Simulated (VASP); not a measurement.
EuO (rock salt): the lattice constant a from VASP (plane waves, PAW) at several levels of theory. Static lattice. The 4f electrons are frozen in the core of the lanthanide potential, so 4f levels, which can set the real gap, and their magnetism are missing. The frozen shell also affects the lattice constant: the errors below are those of functional and potential together, and don't show which functional is best for EuO. The measured value holds thermal and zero-point effects that the static calculation lacks.

```tsv
level	lattice constant a (Å)	error against measurement
PBE	4.980	-2.9 %
PBEsol	4.899	-4.4 %
RPBE	5.039	-1.7 %
AM05	4.909	-4.3 %
PBE-D3(BJ)	4.932	-3.8 %
PBE-D4	4.937	-3.7 %
optB88-vdW	4.957	-3.3 %
rev-vdW-DF2	4.939	-3.7 %
```

Measured: 5.127 Å at 10 K (as given by Steeneken et al., (2012), arXiv:1203.6771).

The cell of the PBE run:

```yaml
crystal:
  lattice:
    - [0.00000, 2.48988, 2.48988]
    - [2.48988, 0.00000, 2.48988]
    - [2.48988, 2.48988, 0.00000]
  atoms:
    - { symbol: Eu, position: [0.00000, 0.00000, 0.00000] }
    - { symbol: O, position: [0.50000, 0.50000, 0.50000] }
```

Only levels that ran to the end are used. Left out are those held back, those with too coarse a band path, GW runs whose mesh misses a band edge, hybrids' fits of cells that aren't cubic and levels without matching references; a question may draw on a part of the rest.

The compound is EuO in the rock salt structure.
